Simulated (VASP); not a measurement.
# BaCa in VASP: a series of runs, part 2 of 2

VASP 6.6.1. The steps go on from the part before.

**5. Single point, PBEsol**

INCAR

```
SYSTEM = BaCa
PREC = Accurate
ENCUT = 520
EDIFF = 1E-7
ISMEAR = 1
SIGMA = 0.025
LREAL = .FALSE.
LASPH = .TRUE.
NELM = 80
ALGO = Normal
ISIF = 2
LWAVE = .FALSE.
LCHARG = .FALSE.
GGA = PS
NBANDS = 17
```

KPOINTS

```
regular mesh
0
G
  6 6 6
  0 0 0
```

POSCAR

```
BaCa
1.0
    1.9201928500      1.1086238600      4.6722934100
   -1.9201928500      1.1086238600      4.6722934100
    0.0000000000     -2.2172477200      4.6722934100
Ba Ca
1 1
Direct
    0.0056260000      0.0096680000     -0.0214590000
    0.5037340000      0.5006580000      0.4900200000
```

Potentials or basis: VASP PAW PBE potentials, release 64 (Ba_sv, Ca_sv).

On the command line:

```console
$ cat potpaw_PBE.64/Ba_sv/POTCAR potpaw_PBE.64/Ca_sv/POTCAR > POTCAR
$ mpirun -np 1 vasp_std > vasp.out
```

OUTCAR:

```text
SYSTEM = BaCa
   PREC = Accurate
   ENCUT = 520
   EDIFF = 1E-7
   ISMEAR = 1
   LREAL = .FALSE.
   LASPH = .TRUE.
   NELM = 80
   ISIF = 2
   GGA = PS

 ion  position               nearest neighbor table
   1  0.006  0.010  0.979-   2 3.20   2 3.20   2 3.21   2 3.23   2 3.24   2 3.24
   2  0.504  0.501  0.490-   1 3.20   1 3.20   1 3.21   1 3.23   1 3.24   1 3.24

  LATTYP: Found a trigonal (rhomboedric) cell.
 ALAT       =     5.1717031192
 COS(alpha) =     0.7242899988

  Lattice vectors:

 A1 = (   1.9201928500,   1.1086238600,   4.6722934100)
 A2 = (  -1.9201928500,   1.1086238600,   4.6722934100)
 A3 = (   0.0000000000,  -2.2172477200,   4.6722934100)

Analysis of symmetry for initial positions (statically):
=====================================================================
 Subroutine PRICEL returns:
 Original cell was already a primitive cell.

 Routine SETGRP: Setting up the symmetry group for a
 trigonal (rhombohedral) supercell.

 Subroutine GETGRP returns: Found  1 space group operations
 (whereof  1 operations were pure point group operations)
 out of a pool of 12 trial point group operations.

The static configuration has the point symmetry C_1 .

Analysis of symmetry for dynamics (positions and initial velocities):
=====================================================================
 Subroutine PRICEL returns:
 Original cell was already a primitive cell.

 Routine SETGRP: Setting up the symmetry group for a
 trigonal (rhombohedral) supercell.

 Subroutine GETGRP returns: Found  1 space group operations
 (whereof  1 operations were pure point group operations)
 out of a pool of 12 trial point group operations.

The dynamic configuration has the point symmetry C_1 .

 Subroutine INISYM returns: Found  1 space group operations
 (whereof  1 operations are pure point group operations),
 and found     1 'primitive' translations

----------------------------------------------------------------------------------------

                                     Primitive cell

  volume of cell :      59.6775

  direct lattice vectors                    reciprocal lattice vectors
     1.920192850  1.108623860  4.672293410     0.260390512  0.150336532  0.071342552
    -1.920192850  1.108623860  4.672293410    -0.260390512  0.150336532  0.071342552
     0.000000000 -2.217247720  4.672293410     0.000000000 -0.300673064  0.071342552

  length of vectors
     5.171703119  5.171703119  5.171703120     0.309021118  0.309021118  0.309021118

  position of ions in fractional coordinates (direct lattice)
     0.005626000  0.009668000  0.978541000
     0.503734000  0.500658000  0.490020000

  ion indices of the primitive-cell ions
   primitive index   ion index
                 1           1
                 2           2

----------------------------------------------------------------------------------------

 KPOINTS: regular mesh

Automatic generation of k-mesh.
 Grid dimensions read from file:
 generate k-points for:    6    6    6

 Generating k-lattice:

  Cartesian coordinates                     Fractional coordinates (reciprocal lattice)
     0.043398419  0.025056089  0.011890425     0.166666667  0.000000000 -0.000000000
    -0.043398419  0.025056089  0.011890425     0.000000000  0.166666667 -0.000000000
     0.000000000 -0.050112177  0.011890425    -0.000000000 -0.000000000  0.166666667

  Length of vectors
     0.051503520  0.051503520  0.051503520

  Shift w.r.t. Gamma in fractional coordinates (k-lattice)
     0.000000000  0.000000000  0.000000000

 Subroutine IBZKPT returns following result:
 ===========================================

 Found    112 irreducible k-points:

 Following reciprocal coordinates:
            Coordinates               Weight
  0.000000  0.000000  0.000000      1.000000
  0.166667 -0.000000 -0.000000      2.000000
 -0.000000  0.166667 -0.000000      2.000000
 -0.000000 -0.000000  0.166667      2.000000
  0.333333  0.000000 -0.000000      2.000000
  0.000000  0.333333 -0.000000      2.000000
[... 16 lines left out ...]
 -0.166667  0.500000  0.000000      2.000000
  0.166667 -0.000000  0.500000      2.000000
 [... further k-points ...]
   k-points           NKPTS =    112   k-points in BZ     NKDIM =    112   number of bands    NBANDS=     17
   number of dos      NEDOS =    301   number of ions     NIONS =      2
   total plane-waves  NPLWV =  64000
   dimension x,y,z NGX =    40 NGY =   40 NGZ =   40
   dimension x,y,z NGXF=    80 NGYF=   80 NGZF=   80
   ions per type =               1   1
   NGX,Y,Z   is equivalent  to a cutoff of  12.86, 12.86, 12.86 a.u.
   NGXF,Y,Z  is equivalent  to a cutoff of  25.72, 25.72, 25.72 a.u.
 SYSTEM =  BaCa
   PREC   = accura    normal or accurate (medium, high low for compatibility)
   ISTART =      0    job   : 0-new  1-cont  2-samecut
   ICHARG =      2    charge: 1-file 2-atom 10-const
   ISPIN  =      1    spin polarized calculation?
   LNONCOLLINEAR =      F non collinear calculations
   LSORBIT =      F    spin-orbit coupling
   LASPH  =      T    aspherical Exc in radial PAW
   ENCUT  =  520.0 eV  38.22 Ry    6.18 a.u.   9.62  9.62  9.62*2*pi/ulx,y,z
   NELM   =     80;   NELMIN=  2; NELMDL= -5     # of ELM steps
   EDIFF  = 0.1E-06   stopping-criterion for ELM
   LREAL  =      F    real-space projection
   EDIFFG = 0.1E-05   stopping-criterion for IOM
   NSW    =      0    number of steps for IOM
   IBRION =     -1    ionic relax: 0-MD 1-quasi-New 2-CG
   NFREE  =      0    steps in history (QN), initial steepest desc. (CG)
   ISIF   =      2    stress and relaxation
   ISYM   =      2    0-nonsym 1-usesym 2-fastsym
   POTIM  = 0.5000    time-step for ionic-motion
   TEBEG  =    0.0;   TEEND  =   0.0 temperature during run
   PSTRESS=    0.0 pullay stress
   NELECT =      20.0000    total number of electrons
   NUPDOWN=      -1.0000    fix difference up-down
   EMIN   =  10.00;   EMAX   =-10.00  energy-range for DOS
   EFERMI =   0.00;   METHOD = LEGACY
   ISMEAR =     1;   SIGMA  =   0.03  broadening in eV -4-tet -1-fermi 0-gaus
   EFERMI_NEDOS =   21; number of points for ismear=-14 and -15
   IALGO  =     38    algorithm
   IMIX   =      4    mixing-type and parameters
     AMIX     =   0.40;   BMIX     =  1.00
     AMIX_MAG =   1.60;   BMIX_MAG =  1.00
  volume/ion in A,a.u.               =      29.84       201.36
  Fermi-wavevector in a.u.,A,eV,Ry     =   1.137142  2.148887 17.593583  1.293092
  Thomas-Fermi vector in A             =   2.273847
   LORBIT       =      0    0 simple, 1 ext, 2 COOP (PROOUT), +10 PAW based schemes
   GGA     = PS    functional components
   LHFCALC =     F    Hartree Fock is set to
   AEXX    =    0.0000 exact exchange contribution
   IVDW    =     0    specifies the selected vdW correction
   LEPSILON=     F    determine dielectric tensor
   LRPA    =     F    only Hartree local field effects (RPA)
 non-spin polarized calculation
 Methfessel and Paxton  Order N= 1 SIGMA  =   0.03
  energy-cutoff  :      520.00
  volume of cell :       59.68
 maximum number of plane-waves:      1622
 NGX is ok and might be reduce to    40
   NGX = 19   NGY = 19   NGZ = 19

 number of electron      20.0000000 magnetization

 Free energy of the ion-electron system (eV)
  ---------------------------------------------------
  ext. energy  EPLUGINS =         0.00000000
  ---------------------------------------------------
  free energy    TOTEN  =        -2.80378221 eV

  energy without entropy =       -2.80370215  energy(sigma->0) =       -2.80375553

 E-fermi :   4.1751     XC(G=0):  -9.7025

 val. band max:        4.1673599956   @ k =   0.1667  -0.1667   0.3333
 cond. band min:       4.2086391797   @ k =   0.5000   0.3333  -0.3333
 fundamental gap:      0.0412791841
 Fermi energy:         4.1751271814

 k-point     1 :       0.0000    0.0000    0.0000
  band No.  band energies     occupation
      1     -36.9439      2.00000
      2     -23.9426      2.00000
      3     -18.2904      2.00000
      4     -17.9875      2.00000
      5     -17.9870      2.00000
      6      -9.3186      2.00000
[... 9 lines left out ...]
     16       9.1748      0.00000
     17       9.7799      0.00000

 k-point     2 :       0.1667   -0.0000   -0.0000
  band No.  band energies     occupation
      1     -36.9400      2.00000
      2     -23.9040      2.00000
      3     -18.2754      2.00000
      4     -18.0189      2.00000
      5     -17.9960      2.00000
      6      -9.3226      2.00000
[... 9 lines left out ...]
     16       8.8019      0.00000
     17       9.4540      0.00000
[... 421 lines left out ...]
 k-point    24 :       0.1667   -0.0000    0.5000
  band No.  band energies     occupation
      1     -36.9286      2.00000
      2     -23.7803      2.00000
      3     -18.2397      2.00000
      4     -18.1027      2.00000
      5     -18.0466      2.00000
      6      -9.7837      2.00000
[... 9 lines left out ...]
     16       8.3120      0.00000
     17       8.9888      0.00000

 [... further k-points ...]
[... 5 lines left out ...]
  --------------------------------------------------------------------------------------
  -------------------------------------------------------------------------------------
  Total        3.5787242      3.5840314      6.1961754     -0.0025355      0.0033568      0.0026135
  in kB       96.0789809     96.2214637    166.3504044     -0.0680704      0.0901209      0.0701650
  external PRESSURE =     119.5502830 kB  Pullay stress =       0.0000000 kB

 VOLUME and BASIS-vectors are now :
 -----------------------------------------------------------------------------
  energy-cutoff  :      520.00
  volume of cell :       59.68
      direct lattice vectors                 reciprocal lattice vectors
     1.920192850  1.108623860  4.672293410     0.260390512  0.150336532  0.071342552
    -1.920192850  1.108623860  4.672293410    -0.260390512  0.150336532  0.071342552
     0.000000000 -2.217247720  4.672293410     0.000000000 -0.300673064  0.071342552

 POSITION                                       TOTAL-FORCE (eV/Angst)
 -----------------------------------------------------------------------------------
     -0.00776     -2.15271      4.64349         0.005111     -0.014317      0.010594
      0.00591      0.02700      6.98233        -0.005111      0.014317     -0.010594
 -----------------------------------------------------------------------------------
    total drift:                                0.000009     -0.000020      0.000023

  FREE ENERGIE OF THE ION-ELECTRON SYSTEM (eV)
  ---------------------------------------------------
  free  energy   TOTEN  =        -2.8037822139 eV

  energy  without entropy=       -2.8037021550  energy(sigma->0) =       -2.80375553
```

OSZICAR:

```text
N       E                     dE             d eps       ncg     rms          rms(c)
DAV:   1     0.160814409336E+03    0.16081E+03   -0.98541E+03  3808   0.110E+03
DAV:   2     0.553795897107E+01   -0.15528E+03   -0.15189E+03  4837   0.287E+02
DAV:   3    -0.268910964954E+01   -0.82271E+01   -0.81411E+01  6571   0.556E+01
DAV:   4    -0.292887239645E+01   -0.23976E+00   -0.23953E+00  4769   0.717E+00
DAV:   5    -0.293304003115E+01   -0.41676E-02   -0.41660E-02  5942   0.841E-01    0.604E+00
DAV:   6    -0.284110991649E+01    0.91930E-01   -0.68777E-02  5044   0.168E+00    0.332E+00
DAV:   7    -0.280384883730E+01    0.37261E-01   -0.93176E-02  5772   0.185E+00    0.200E-01
DAV:   8    -0.280372973570E+01    0.11910E-03   -0.24992E-03  4856   0.309E-01    0.131E-01
DAV:   9    -0.280377621480E+01   -0.46479E-04   -0.25214E-04  5239   0.103E-01    0.348E-02
DAV:  10    -0.280378200323E+01   -0.57884E-05   -0.16844E-05  5372   0.289E-02    0.876E-03
DAV:  11    -0.280378245352E+01   -0.45030E-06   -0.12847E-06  4616   0.908E-03    0.233E-03
DAV:  12    -0.280378227533E+01    0.17820E-06   -0.10355E-07  3375   0.185E-03    0.765E-04
DAV:  13    -0.280378221386E+01    0.61469E-07   -0.33177E-08  2339   0.103E-03
   1 F= -.28037822E+01 E0= -.28037555E+01  d E =-.800589E-04
```

Run time: 2.8 min. Hardware: 1 thread of Intel Xeon 8259CL, shared host; peak memory 0.32 GiB.

What came out:

```
Free energy            : -2.8038 eV
Pressure               : 12.0 GPa
Largest force          : 0.019 eV/Å
Band gap on the k mesh : zero (bands 10 and 11 overlap by 0.41 eV)
```

Forces in eV/Å, atoms in the order of the input:
```
Ba   0.005 -0.014  0.011
Ca  -0.005  0.014 -0.011
```

Stress tensor (GPa, compression positive):
```
 9.61 -0.01  0.01
-0.01  9.62  0.01
 0.01  0.01 16.64
```

Levels at points of the mesh, in eV from the Fermi level:
```
           k point  band 6  band 7  band 8  band 9  band 10  band 11  band 12  band 13  band 14  band 15
(0.00, 0.00, 0.00)  -13.49  -12.70  -12.70   -3.40    -1.38     0.95     0.95     1.25     1.25     4.63
(0.50, 0.00, 0.00)  -14.14  -13.51  -13.06   -1.16     0.05     0.33     2.06     2.41     2.89     2.93
(0.00, 0.50, 0.00)  -14.14  -13.51  -13.06   -1.16     0.05     0.33     2.06     2.42     2.90     2.92
(0.00, 0.00, 0.50)  -14.14  -13.51  -13.06   -1.16     0.05     0.33     2.05     2.42     2.89     2.92
(0.50, 0.50, 0.00)  -13.99  -13.38  -13.01   -1.82    -1.42     0.35     1.17     1.83     4.50     4.68
(0.50, 0.00, 0.50)  -13.99  -13.38  -13.01   -1.82    -1.42     0.35     1.17     1.83     4.50     4.68
(0.00, 0.50, 0.50)  -13.99  -13.38  -13.01   -1.82    -1.42     0.35     1.18     1.83     4.50     4.68
(0.50, 0.50, 0.50)  -13.84  -12.74  -12.73   -1.39    -1.03     2.25     2.28     2.50     2.58     2.59
```

Caveat: the cell stands under pressure; the PAW data sets were made with another functional, which shifts forces and pressure a little; spin-orbit coupling is left out, which moves the levels of the heavy elements.

**6. Single point, PBEsol**

INCAR

```
SYSTEM = BaCa
PREC = Accurate
ENCUT = 520
EDIFF = 1E-6
ISMEAR = 1
SIGMA = 0.01
LREAL = .False.
LASPH = .True.
NELM = 80
ALGO = Normal
ISIF = 2
LWAVE = .False.
LCHARG = .False.
GGA = PS
NBANDS = 17
```

KPOINTS

```
Automatic mesh
0
Gamma
  6 6 6
  0 0 0
```

POSCAR is that of step 5.

Potentials or basis: VASP PAW PBE potentials, release 64 (Ba_sv, Ca_sv).

On the command line:

```console
$ cat potpaw_PBE.64/Ba_sv/POTCAR potpaw_PBE.64/Ca_sv/POTCAR > POTCAR
$ mpirun -np 1 vasp_std > vasp.out
```

Run time: 2.5 min. Hardware: 1 thread of Intel Xeon 8259CL, shared host; peak memory 0.32 GiB.

The run converged. Its results:

```
Free energy            : -2.8037 eV
Pressure               : 12.0 GPa
Largest force          : 0.019 eV/Å
Band gap on the k mesh : zero (bands 10 and 11 overlap by 0.41 eV)
```

Forces in eV/Å, atoms in the order of the input:
```
Ba   0.005 -0.015  0.011
Ca  -0.005  0.015 -0.011
```

Stress tensor (GPa, compression positive):
```
 9.61  0.00  0.01
 0.00  9.62  0.01
 0.01  0.01 16.62
```

Levels at points of the mesh, in eV from the Fermi level:
```tsv
k point	band 7	band 8	band 9	band 10	band 11	band 12	band 13	band 14
(0.00, 0.00, 0.00)	-12.69	-12.69	-3.40	-1.37	0.95	0.95	1.25	1.25
(0.50, 0.00, 0.00)	-13.50	-13.05	-1.15	0.05	0.33	2.06	2.42	2.90
(0.00, 0.50, 0.00)	-13.50	-13.05	-1.15	0.05	0.33	2.06	2.42	2.90
(0.00, 0.00, 0.50)	-13.50	-13.05	-1.15	0.05	0.33	2.06	2.43	2.90
(0.50, 0.50, 0.00)	-13.38	-13.00	-1.82	-1.41	0.36	1.18	1.84	4.50
(0.50, 0.00, 0.50)	-13.38	-13.00	-1.82	-1.41	0.36	1.18	1.84	4.50
(0.00, 0.50, 0.50)	-13.38	-13.00	-1.82	-1.41	0.36	1.18	1.84	4.50
(0.50, 0.50, 0.50)	-12.73	-12.73	-1.38	-1.03	2.26	2.28	2.50	2.59
```

Caveat: the cell stands under pressure; the PAW data sets were made with another functional, which shifts forces and pressure a little; spin-orbit coupling is left out, which moves the levels of the heavy elements.

**7. Overview**

```tsv
level	potentials or basis	cell	k mesh	smearing	gap on the mesh (eV)	pressure (GPa)	largest force (eV/Å)
LDA	VASP PAW LDA potentials, release 64 (Ba_sv, Ca_sv)	as given, atomic positions A	7 × 7 × 7	fermi-dirac 0.05 eV	none	10.1	-
PBEsol	VASP PAW PBE potentials, release 64 (Ba_sv, Ca_sv)	as given, atomic positions B	6 × 6 × 6	methfessel-paxton 0.05 eV	none	11.9	0.02
PBEsol	VASP PAW PBE potentials, release 64 (Ba_sv, Ca_sv)	as given, atomic positions B	6 × 6 × 6	methfessel-paxton 0.025 eV	none	12.0	0.02
PBEsol	VASP PAW PBE potentials, release 64 (Ba_sv, Ca_sv)	as given, atomic positions B	6 × 6 × 6	methfessel-paxton 0.01 eV	none	12.0	0.02
```

Alike in all rows: task single point; no spin polarisation; cutoff (eV) 520.

Caveats: the cell stands under pressure; spin-orbit coupling is left out, which moves the levels of the heavy elements; the PAW data sets were made with another functional, which shifts forces and pressure a little (at least some runs).

Absolute energies hang on the potentials; compare differences alone.
